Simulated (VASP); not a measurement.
# Be3Pd (I4/mmm) in VASP: notebook

Runs on Be3Pd. Level: PBEsol. Tasks: single point.

Program: VASP 6.6.1. These are calculated values, not measurements. Logs are shortened: lines on timing, memory, paths and dates and some standing lists are left out, and cuts for length are marked.

## Step 1: The crystal as given

The structure is tetragonal, space group I4/mmm (No. 139). Conventional cell: a = 3.321 Å, b = 3.321 Å, c = 7.203 Å, α = 90.00°, β = 90.00°, γ = 90.00°. Be (site symmetry -4m2) is surrounded by 8 Be at 2.35 to 2.45 Å and 4 Pd at 2.45 Å. Around Be (site symmetry 4/mmm) lie 4 Pd at 2.35 Å and 8 Be at 2.45 Å. Around Pd (site symmetry 4/mmm) lie 12 Be at 2.35 to 2.45 Å.

The cell comes from a database or a generator and needn't be the stable form of this composition.

## Step 2: Single point, PBEsol

Contents of INCAR:

```
SYSTEM = Be3Pd
  PREC = Accurate
  ENCUT = 520
  EDIFF = 1E-7
  ISMEAR = -1
  SIGMA = 0.15
  LREAL = .FALSE.
  LASPH = .TRUE.
  NELM = 80
  ALGO = Normal
  ISIF = 2
  LWAVE = .FALSE.
  LCHARG = .FALSE.
  GGA = PS
  NBANDS = 16
```

Contents of KPOINTS:

```
regular mesh
0
G
  9 9 9
  0 0 0
```

Contents of POSCAR:

```
Be3Pd
1.0
   -1.6603080000      1.6603080000      3.6017230000
    1.6603080000     -1.6603080000      3.6017230000
    1.6603080000      1.6603080000     -3.6017230000
Be Pd
3 1
Direct
    0.7500000000      0.2500000000      0.5000000000
    0.2500000000      0.7500000000      0.5000000000
    0.5000000000      0.5000000000      0.0000000000
    0.0000000000      0.0000000000      0.0000000000
```

Potentials or basis: VASP PAW PBE potentials, release 64 (Be, Pd).

Launch:

```bash
$ cat potpaw_PBE.64/Be/POTCAR potpaw_PBE.64/Pd/POTCAR > POTCAR
$ mpirun -np 1 vasp_std > vasp.out
```

OUTCAR:

```text
SYSTEM = Be3Pd
   PREC = Accurate
   ENCUT = 520
   EDIFF = 1E-7
   ISMEAR = -1
   LREAL = .FALSE.
   LASPH = .TRUE.
   NELM = 80
   ISIF = 2
   GGA = PS

 ion  position               nearest neighbor table
   1  0.750  0.250  0.500-   2 2.35   2 2.35   2 2.35   2 2.35   4 2.45   4 2.45   4 2.45   4 2.45

   2  0.250  0.750  0.500-   1 2.35   1 2.35   1 2.35   1 2.35   4 2.45   4 2.45   4 2.45   4 2.45

   3  0.500  0.500  0.000-   4 2.35   4 2.35   4 2.35   4 2.35
   4  0.000  0.000  0.000-   3 2.35   3 2.35   3 2.35   3 2.35   2 2.45   1 2.45   2 2.45   2 2.45
                             1 2.45   1 2.45   2 2.45   1 2.45

  LATTYP: Found a body centered tetragonal cell.
 ALAT       =     3.3206160000
 C/A-ratio  =     2.1693101521

  Lattice vectors:

 A1 = (  -1.6603080000,   1.6603080000,   3.6017230000)
 A2 = (   1.6603080000,  -1.6603080000,   3.6017230000)
 A3 = (   1.6603080000,   1.6603080000,  -3.6017230000)

Analysis of symmetry for initial positions (statically):
=====================================================================
 Subroutine PRICEL returns:
 Original cell was already a primitive cell.

 Routine SETGRP: Setting up the symmetry group for a
 body centered tetragonal supercell.

 Subroutine GETGRP returns: Found 16 space group operations
 (whereof 16 operations were pure point group operations)
 out of a pool of 16 trial point group operations.

The static configuration has the point symmetry D_4h.

Analysis of symmetry for dynamics (positions and initial velocities):
=====================================================================
 Subroutine PRICEL returns:
 Original cell was already a primitive cell.

 Routine SETGRP: Setting up the symmetry group for a
 body centered tetragonal supercell.

 Subroutine GETGRP returns: Found 16 space group operations
 (whereof 16 operations were pure point group operations)
 out of a pool of 16 trial point group operations.

The dynamic configuration has the point symmetry D_4h.

 Subroutine INISYM returns: Found 16 space group operations
 (whereof 16 operations are pure point group operations),
 and found     1 'primitive' translations

----------------------------------------------------------------------------------------

                                     Primitive cell

  volume of cell :      39.7144

  direct lattice vectors                    reciprocal lattice vectors
    -1.660308000  1.660308000  3.601723000     0.000000000  0.301148943  0.138822447
[... 94 lines left out ...]
   IBRION =     -1    ionic relax: 0-MD 1-quasi-New 2-CG
   NFREE  =      0    steps in history (QN), initial steepest desc. (CG)
   ISIF   =      2    stress and relaxation
   ISYM   =      2    0-nonsym 1-usesym 2-fastsym
   POTIM  = 0.5000    time-step for ionic-motion
   TEBEG  =    0.0;   TEEND  =   0.0 temperature during run
   PSTRESS=    0.0 pullay stress
   NELECT =      16.0000    total number of electrons
   NUPDOWN=      -1.0000    fix difference up-down
   EMIN   =  10.00;   EMAX   =-10.00  energy-range for DOS
   EFERMI =   0.00;   METHOD = LEGACY
   ISMEAR =    -1;   SIGMA  =   0.15  broadening in eV -4-tet -1-fermi 0-gaus
   EFERMI_NEDOS =   21; number of points for ismear=-14 and -15
   IALGO  =     38    algorithm
   IMIX   =      4    mixing-type and parameters
     AMIX     =   0.40;   BMIX     =  1.00
     AMIX_MAG =   1.60;   BMIX_MAG =  1.00
  volume/ion in A,a.u.               =       9.93        67.00
  Fermi-wavevector in a.u.,A,eV,Ry     =   1.209109  2.284886 19.890979  1.461946
  Thomas-Fermi vector in A             =   2.344697
   LORBIT       =      0    0 simple, 1 ext, 2 COOP (PROOUT), +10 PAW based schemes
   GGA     = PS    functional components
   LHFCALC =     F    Hartree Fock is set to
   AEXX    =    0.0000 exact exchange contribution
   IVDW    =     0    specifies the selected vdW correction
   LEPSILON=     F    determine dielectric tensor
   LRPA    =     F    only Hartree local field effects (RPA)
 non-spin polarized calculation
  energy-cutoff  :      520.00
  volume of cell :       39.71
 maximum number of plane-waves:      1086
   NGX = 15   NGY = 15   NGZ = 15

 number of electron      15.9999998 magnetization

 Free energy of the ion-electron system (eV)
  ---------------------------------------------------
  ext. energy  EPLUGINS =         0.00000000
  ---------------------------------------------------
  free energy    TOTEN  =       -19.33574012 eV

  energy without entropy =      -19.26335407  energy(sigma->0) =      -19.29954710

 E-fermi :   7.9971     XC(G=0): -11.5243

 val. band max:        7.9402193750   @ k =   0.2222   0.2222  -0.0000
 cond. band min:       7.9984183906   @ k =  -0.3333  -0.3333   0.2222
 fundamental gap:      0.0581990155
 Fermi energy:         7.9971105734

 k-point     1 :       0.0000    0.0000    0.0000
  band No.  band energies     occupation
      1      -1.9447      2.00000
      2       2.8231      2.00000
      3       3.1620      2.00000
      4       3.5689      2.00000
      5       3.5689      2.00000
      6       4.5186      2.00000
[... 433 lines left out ...]
      3       3.3671      2.00000
      4       3.6257      2.00000
      5       4.1615      2.00000
      6       4.7702      2.00000
[... 8 lines left out ...]
     15      18.8003      0.00000
     16      20.5473      0.00000

 [... further k-points ...]

------------------------ aborting loop because EDIFF is reached ----------------------------------------

  FORCE on cell =-STRESS in cart. coord.  units (eV):
  Direction    XX          YY          ZZ          XY          YZ          ZX
  --------------------------------------------------------------------------------------
  -------------------------------------------------------------------------------------
  Total       -0.7712399     -0.7712399     -0.9289006     -0.0000000      0.0000000      0.0000000
  in kB      -31.1137580    -31.1137580    -37.4741869     -0.0000000      0.0000000      0.0000000
  external PRESSURE =     -33.2339010 kB  Pullay stress =       0.0000000 kB

 VOLUME and BASIS-vectors are now :
 -----------------------------------------------------------------------------
  energy-cutoff  :      520.00
  volume of cell :       39.71
      direct lattice vectors                 reciprocal lattice vectors
    -1.660308000  1.660308000  3.601723000     0.000000000  0.301148943  0.138822447
     1.660308000 -1.660308000  3.601723000     0.301148943  0.000000000  0.138822447
     1.660308000  1.660308000 -3.601723000     0.301148943  0.301148943  0.000000000

 POSITION                                       TOTAL-FORCE (eV/Angst)
 -----------------------------------------------------------------------------------
     -0.00000      1.66031      1.80086        -0.000000      0.000000     -0.000000
      1.66031     -0.00000      1.80086         0.000000      0.000000      0.000000
      0.00000      0.00000      3.60172         0.000000     -0.000000      0.000000
      0.00000      0.00000      0.00000         0.000000     -0.000000      0.000000
 -----------------------------------------------------------------------------------
    total drift:                                0.000000     -0.000000     -0.000000

  FREE ENERGIE OF THE ION-ELECTRON SYSTEM (eV)
  ---------------------------------------------------
  free  energy   TOTEN  =       -19.3357401197 eV

  energy  without entropy=      -19.2633540723  energy(sigma->0) =      -19.29954710
```

OSZICAR:

```text
N       E                     dE             d eps       ncg     rms          rms(c)
DAV:   1     0.497602532976E+02    0.49760E+02   -0.66872E+03  2400   0.879E+02
DAV:   2    -0.195313680745E+02   -0.69292E+02   -0.62087E+02  3072   0.189E+02
DAV:   3    -0.211460814609E+02   -0.16147E+01   -0.16037E+01  3184   0.287E+01
DAV:   4    -0.211618291043E+02   -0.15748E-01   -0.15744E-01  2840   0.340E+00
DAV:   5    -0.211622347610E+02   -0.40566E-03   -0.40565E-03  3256   0.502E-01    0.129E+01
DAV:   6    -0.200344902459E+02    0.11277E+01   -0.92821E+00  2584   0.349E+01    0.566E+00
DAV:   7    -0.193682583852E+02    0.66623E+00   -0.16869E+00  2472   0.161E+01    0.117E+00
DAV:   8    -0.193468404699E+02    0.21418E-01   -0.59309E-02  2944   0.175E+00    0.828E-01
DAV:   9    -0.193358359553E+02    0.11005E-01   -0.88454E-03  2848   0.113E+00    0.660E-02
DAV:  10    -0.193357433308E+02    0.92624E-04   -0.51705E-04  3152   0.245E-01    0.275E-02
DAV:  11    -0.193357401075E+02    0.32234E-05   -0.22505E-05  3072   0.446E-02    0.635E-03
DAV:  12    -0.193357401500E+02   -0.42589E-07   -0.18469E-06  3120   0.111E-02    0.278E-03
DAV:  13    -0.193357401197E+02    0.30305E-07   -0.11535E-07  2120   0.258E-03
   1 F= -.19335740E+02 E0= -.19299547E+02  d E =-.723860E-01
```

Wall time 48 s (1 thread of Intel Xeon Platinum 8259CL at 2.50GHz (Skylake/Cascade Lake), shared host); peak memory 0.2 GiB.

Results:

* Free energy: -19.3357 eV
* Pressure: -3.3 GPa
* Band gap on the k mesh: none (metal or under the smearing width)

Stress tensor (GPa, compression positive):
```
-3.11  0.00  0.00
 0.00 -3.11  0.00
 0.00  0.00 -3.75
```

Levels at points of the mesh, in eV from the Fermi level:
```csv
k point,band 5,band 6,band 7,band 8,band 9,band 10,band 11,band 12
"(0.00, 0.00, 0.00)",-4.43,-3.48,-1.81,3.34,3.34,3.95,3.95,5.75
```

Caveat: the PAW data sets were made with another functional, which shifts forces and pressure a little.

## Step 3: Single point, PBEsol

Contents of INCAR:

```
ALGO = Normal ; EDIFF = 1E-7
ENCUT = 520 ; GGA = PS
ISIF = 2 ; ISMEAR = -1
LASPH = T ; LCHARG = F
LREAL = F ; LWAVE = F
NBANDS = 16 ; NELM = 80
PREC = Accurate ; SIGMA = 0.15
```

Contents of KPOINTS:

```
k-points
0
Gamma
  7 7 9
```

POSCAR is that of step 2.

Potentials or basis: VASP PAW PBE potentials, release 64 (Be, Pd).

Launch:

```bash
$ cat potpaw_PBE.64/Be/POTCAR potpaw_PBE.64/Pd/POTCAR > POTCAR
$ mpirun -np 1 vasp_std > vasp.out
```

Run time: 76 s. Hardware: 1 thread of Intel Xeon Platinum 8259CL at 2.50GHz (Skylake/Cascade Lake), shared host; peak memory 0.23 GiB.

The run converged. Its results:

* Free energy: -19.3393 eV
* Pressure: -3.3 GPa
* Band gap on the k mesh: none (metal or under the smearing width)

Stress tensor (GPa, compression positive):
```
-3.15  0.00  0.00
 0.00 -3.15  0.00
 0.00  0.00 -3.74
```

Levels at points of the mesh, in eV from the Fermi level:
```tsv
k point	band 4	band 5	band 6	band 7	band 8	band 9	band 10	band 11	band 12	band 13
(0.00, 0.00, 0.00)	-4.41	-4.41	-3.46	-1.79	3.36	3.36	3.97	3.97	5.77	5.88
```

Caveat: the PAW data sets were made with another functional, which shifts forces and pressure a little.
